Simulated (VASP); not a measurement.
# AgPdO2 (Pmmm) in VASP: notebook

AgPdO2 is run at these levels: PBEsol; tasks: single point.

All numbers are computed with VASP 6.6.1; they aren't measurements. Logs are shortened: lines on timing, memory, paths and dates and some standing lists are left out, and cuts for length are marked.

### 1 The cell of the first run

The structure is orthorhombic, space group Pmmm (No. 47). Conventional cell: a = 3.005 Å, b = 3.347 Å, c = 5.423 Å, α = 90.00°, β = 90.00°, γ = 90.00°. Ag (site symmetry mmm) has 4 O at 2.17 Å and 2 Ag at 3.00 Å within 3.1 Å. Pd (site symmetry mmm) has 4 O at 2.01 Å within 2.7 Å. Within 2.8 Å of O (site symmetry mm2) lie 2 Pd at 2.01 Å and 2 Ag at 2.17 Å and 2 O at 2.67 to 2.75 Å.

### 2 Single point, PBEsol

File INCAR:

```
PREC     = Accurate       # precision mode
ENCUT    = 600            # plane-wave cutoff, eV
EDIFF    = 1E-6           # SCF threshold, eV
ISMEAR   = 0              # smearing method
SIGMA    = 0.5            # smearing width, eV
LREAL    = False          # projectors in reciprocal space
LASPH    = True           # aspherical terms in the spheres
NELM     = 120            # most SCF steps
ALGO     = Normal         # electronic algorithm
ISIF     = 2              # what is computed and relaxed
LWAVE    = False          # write WAVECAR
LCHARG   = False          # write CHGCAR
GGA      = PS             # functional
NBANDS   = 24             # bands
GGA_COMPAT= False
```

File KPOINTS:

```
regular mesh
0
Gamma
  7 6 4
```

File POSCAR:

```
AgPdO2
1.0
    3.0045097400      0.0000000000      0.0000000000
    0.0000000000      3.3471709200      0.0000000000
    0.0000000000      0.0000000000      5.4231404900
Ag Pd O
1 1 2
Direct
    0.5000000000      0.5000000000      0.5000000000
    0.0000000000      0.0000000000      0.0000000000
    0.5000000000      0.0000000000      0.2460425300
    0.5000000000      0.0000000000      0.7539574700
```

Potentials or basis: VASP PAW PBE potentials, release 64 (Ag, Pd, O).

Command:

```bash
> cat potpaw_PBE.64/Ag/POTCAR potpaw_PBE.64/Pd/POTCAR potpaw_PBE.64/O/POTCAR > POTCAR
> mpirun -np 1 vasp_std > vasp.out
```

OUTCAR:

```text
PREC = Accurate
   ENCUT = 600
   EDIFF = 1E-6
   ISMEAR = 0
   LREAL = False
   LASPH = True
   NELM = 120
   ISIF = 2
   GGA = PS

 ion  position               nearest neighbor table
   1  0.500  0.500  0.500-   3 2.17   4 2.17   3 2.17   4 2.17   2 3.52   2 3.52   2 3.52   2 3.52
                             2 3.52   2 3.52   2 3.52   2 3.52
   2  0.000  0.000  0.000-   3 2.01   4 2.01   3 2.01   4 2.01   1 3.52   1 3.52   1 3.52   1 3.52
                             1 3.52   1 3.52   1 3.52   1 3.52
   3  0.500  0.000  0.246-   2 2.01   2 2.01   1 2.17   1 2.17
   4  0.500  0.000  0.754-   2 2.01   2 2.01   1 2.17   1 2.17

  LATTYP: Found a simple orthorhombic cell.
 ALAT       =     3.0045097400
 B/A-ratio  =     1.1140489496
 C/A-ratio  =     1.8050001362

  Lattice vectors:

 A1 = (   3.0045097400,   0.0000000000,   0.0000000000)
 A2 = (   0.0000000000,   3.3471709200,   0.0000000000)
 A3 = (   0.0000000000,   0.0000000000,   5.4231404900)

Analysis of symmetry for initial positions (statically):
=====================================================================
 Subroutine PRICEL returns:
 Original cell was already a primitive cell.

 Routine SETGRP: Setting up the symmetry group for a
 simple orthorhombic supercell.

 Subroutine GETGRP returns: Found  8 space group operations
 (whereof  8 operations were pure point group operations)
 out of a pool of  8 trial point group operations.

The static configuration has the point symmetry D_2h.

Analysis of symmetry for dynamics (positions and initial velocities):
=====================================================================
 Subroutine PRICEL returns:
 Original cell was already a primitive cell.

 Routine SETGRP: Setting up the symmetry group for a
 simple orthorhombic supercell.

 Subroutine GETGRP returns: Found  8 space group operations
 (whereof  8 operations were pure point group operations)
 out of a pool of  8 trial point group operations.

The dynamic configuration has the point symmetry D_2h.

 Subroutine INISYM returns: Found  8 space group operations
 (whereof  8 operations are pure point group operations),
 and found     1 'primitive' translations

----------------------------------------------------------------------------------------

                                     Primitive cell

  volume of cell :      54.5384
[... 90 lines left out ...]
   LASPH  =      T    aspherical Exc in radial PAW
   ENCUT  =  600.0 eV  44.10 Ry    6.64 a.u.   6.00  6.69 10.83*2*pi/ulx,y,z
   NELM   =    120;   NELMIN=  2; NELMDL= -5     # of ELM steps
   EDIFF  = 0.1E-05   stopping-criterion for ELM
   LREAL  =      F    real-space projection
   EDIFFG = 0.1E-04   stopping-criterion for IOM
   NSW    =      0    number of steps for IOM
   IBRION =     -1    ionic relax: 0-MD 1-quasi-New 2-CG
   NFREE  =      0    steps in history (QN), initial steepest desc. (CG)
   ISIF   =      2    stress and relaxation
   ISYM   =      2    0-nonsym 1-usesym 2-fastsym
   POTIM  = 0.5000    time-step for ionic-motion
   TEBEG  =    0.0;   TEEND  =   0.0 temperature during run
   PSTRESS=    0.0 pullay stress
   NELECT =      33.0000    total number of electrons
   NUPDOWN=      -1.0000    fix difference up-down
   EMIN   =  10.00;   EMAX   =-10.00  energy-range for DOS
   EFERMI =   0.00;   METHOD = LEGACY
   ISMEAR =     0;   SIGMA  =   0.50  broadening in eV -4-tet -1-fermi 0-gaus
   EFERMI_NEDOS =   21; number of points for ismear=-14 and -15
   IALGO  =     38    algorithm
   IMIX   =      4    mixing-type and parameters
     AMIX     =   0.40;   BMIX     =  1.00
     AMIX_MAG =   1.60;   BMIX_MAG =  1.00
  volume/ion in A,a.u.               =      13.63        92.01
  Fermi-wavevector in a.u.,A,eV,Ry     =   1.384667  2.616641 26.086489  1.917303
  Thomas-Fermi vector in A             =   2.509150
   LORBIT       =      0    0 simple, 1 ext, 2 COOP (PROOUT), +10 PAW based schemes
   GGA     = PS    functional components
   LHFCALC =     F    Hartree Fock is set to
   AEXX    =    0.0000 exact exchange contribution
   IVDW    =     0    specifies the selected vdW correction
   LEPSILON=     F    determine dielectric tensor
   LRPA    =     F    only Hartree local field effects (RPA)
 non-spin polarized calculation
 Gauss-broadening in eV      SIGMA  =   0.50
  energy-cutoff  :      600.00
  volume of cell :       54.54
 maximum number of plane-waves:      1844
   NGX = 13   NGY = 13   NGZ = 21

 number of electron      32.9999993 magnetization

 Free energy of the ion-electron system (eV)
  ---------------------------------------------------
  ext. energy  EPLUGINS =         0.00000000
  ---------------------------------------------------
  free energy    TOTEN  =       -21.14017863 eV

  energy without entropy =      -20.94471593  energy(sigma->0) =      -21.04244728

 E-fermi :   5.5136     XC(G=0): -11.4753

 val. band max:        5.4302068139   @ k =   0.4286   0.3333   0.5000
 cond. band min:       5.5293093559   @ k =   0.1429   0.5000   0.2500
 fundamental gap:      0.0991025421
 Fermi energy:         5.5136320469

 k-point     1 :       0.0000    0.0000    0.0000
  band No.  band energies     occupation
      1     -13.8179      2.00000
      2     -12.6799      2.00000
      3      -2.5491      2.00000
      4      -0.9780      2.00000
      5      -0.8172      2.00000
      6       0.6829      2.00000
[... 637 lines left out ...]
     23      16.7522      0.00000
     24      17.9942      0.00000

 [... further k-points ...]

------------------------ aborting loop because EDIFF is reached ----------------------------------------

  FORCE on cell =-STRESS in cart. coord.  units (eV):
  Direction    XX          YY          ZZ          XY          YZ          ZX
  --------------------------------------------------------------------------------------
  -------------------------------------------------------------------------------------
  Total       -1.0503627     -0.8094909     -1.0044415      0.0000000      0.0000000      0.0000000
  in kB      -30.8565597    -23.7804573    -29.5075298      0.0000000      0.0000000      0.0000000
  external PRESSURE =     -28.0481822 kB  Pullay stress =       0.0000000 kB

 VOLUME and BASIS-vectors are now :
 -----------------------------------------------------------------------------
  energy-cutoff  :      600.00
  volume of cell :       54.54
      direct lattice vectors                 reciprocal lattice vectors
     3.004509740  0.000000000  0.000000000     0.332833003  0.000000000  0.000000000
     0.000000000  3.347170920  0.000000000     0.000000000  0.298759766  0.000000000
     0.000000000  0.000000000  5.423140490     0.000000000  0.000000000  0.184395002

 POSITION                                       TOTAL-FORCE (eV/Angst)
 -----------------------------------------------------------------------------------
      1.50225      1.67359      2.71157        -0.000000      0.000000      0.000000
      0.00000      0.00000      0.00000        -0.000000      0.000000      0.000000
      1.50225      0.00000      1.33432         0.000000     -0.000000     -0.163476
      1.50225      0.00000      4.08882        -0.000000     -0.000000      0.163476
 -----------------------------------------------------------------------------------
    total drift:                                0.000000      0.000000     -0.000000

  FREE ENERGIE OF THE ION-ELECTRON SYSTEM (eV)
  ---------------------------------------------------
  free  energy   TOTEN  =       -21.1401786263 eV

  energy  without entropy=      -20.9447159264  energy(sigma->0) =      -21.04244728
```

OSZICAR:

```text
N       E                     dE             d eps       ncg     rms          rms(c)
DAV:   1     0.238419593846E+03    0.23842E+03   -0.18114E+04  2304   0.147E+03
DAV:   2    -0.130425190023E+02   -0.25146E+03   -0.23388E+03  2640   0.335E+02
DAV:   3    -0.246274250800E+02   -0.11585E+02   -0.11476E+02  2768   0.766E+01
DAV:   4    -0.247081635239E+02   -0.80738E-01   -0.80728E-01  2600   0.676E+00
DAV:   5    -0.247091174357E+02   -0.95391E-03   -0.95389E-03  2800   0.742E-01    0.216E+01
DAV:   6    -0.220403384264E+02    0.26688E+01   -0.13114E+01  2504   0.409E+01    0.139E+01
DAV:   7    -0.212609696246E+02    0.77937E+00   -0.32512E+00  2592   0.264E+01    0.971E+00
DAV:   8    -0.212098126796E+02    0.51157E-01   -0.75072E-01  2576   0.123E+01    0.455E+00
DAV:   9    -0.211452034790E+02    0.64609E-01   -0.16781E-01  2592   0.747E+00    0.614E-01
DAV:  10    -0.211406439241E+02    0.45596E-02   -0.13563E-02  2512   0.126E+00    0.305E-01
DAV:  11    -0.211401690089E+02    0.47492E-03   -0.25771E-03  2720   0.407E-01    0.131E-01
DAV:  12    -0.211401903085E+02   -0.21300E-04   -0.12224E-04  2624   0.132E-01    0.599E-02
DAV:  13    -0.211401785918E+02    0.11717E-04   -0.48192E-05  2632   0.916E-02    0.653E-03
DAV:  14    -0.211401786263E+02   -0.34483E-07   -0.25336E-06  2360   0.149E-02
   1 F= -.21140179E+02 E0= -.21042447E+02  d E =-.195463E+00
```

stdout:

```text
POSCAR found type information on POSCAR AgPdO
 POSCAR found :  3 types and       4 ions
 scaLAPACK will be used
 -----------------------------------------------------------------------------
|                                                                             |
|                                                                             |
|     You enforced a specific xc type in the INCAR file but a different       |
|     I HOPE YOU KNOW WHAT YOU ARE DOING!                                     |
|                                                                             |
 -----------------------------------------------------------------------------

 LDA part: xc-table for (Slater+PW92), standard interpolation
 POSCAR, INCAR and KPOINTS ok, starting setup
 FFT: planning ... GRIDC
 FFT: planning ... GRID_SOFT
 FFT: planning ... GRID
 WAVECAR not read
 entering main loop
```

It took 50 s on 1 thread of AMD EPYC 7R13 (Zen 3), shared host; peak memory 0.19 GiB.

What came out:

```yaml
Free_energy: -21.1402 eV
Pressure: -2.8 GPa
Largest_force: 0.163 eV/Å
Band_gap_on_the_k_mesh: zero (an odd number of electrons rules out a gap without spin polarisation)
```

Forces in eV/Å, atoms in the order of the input:
```
Ag   0.000  0.000  0.000
Pd   0.000  0.000  0.000
O    0.000  0.000 -0.163
O    0.000  0.000  0.163
```

Levels at points of the mesh, in eV from the Fermi level:
| k point | band 12 | band 13 | band 14 | band 15 | band 16 | band 17 | band 18 | band 19 | band 20 | band 21 |
| --- | --- | --- | --- | --- | --- | --- | --- | --- | --- | --- |
| (0.00, 0.00, 0.00) | -3.09 | -2.71 | -2.28 | -1.78 | -1.27 | 0.94 | 1.34 | 2.27 | 5.16 | 7.68 |
| (0.00, 0.50, 0.00) | -2.28 | -2.10 | -2.00 | -0.84 | -0.48 | -0.33 | 2.14 | 4.41 | 4.79 | 5.73 |
| (0.00, 0.00, 0.50) | -2.87 | -2.10 | -1.79 | -1.63 | -0.66 | -0.20 | 1.89 | 2.88 | 4.03 | 11.29 |
| (0.00, 0.50, 0.50) | -2.99 | -2.97 | -2.05 | -1.40 | -1.22 | 0.31 | 2.25 | 4.30 | 4.91 | 7.06 |

Caveat: so wide a smearing shifts energies and pressures; the PAW data sets were made with another functional, which shifts forces and pressure a little; an odd number of electrons without spin polarisation forces a metal; a magnetic or distorted state may lie lower.

(Continued in part 2 of 2.)

The gap in the log of VASP goes by the Fermi energy; the results here count the filled bands.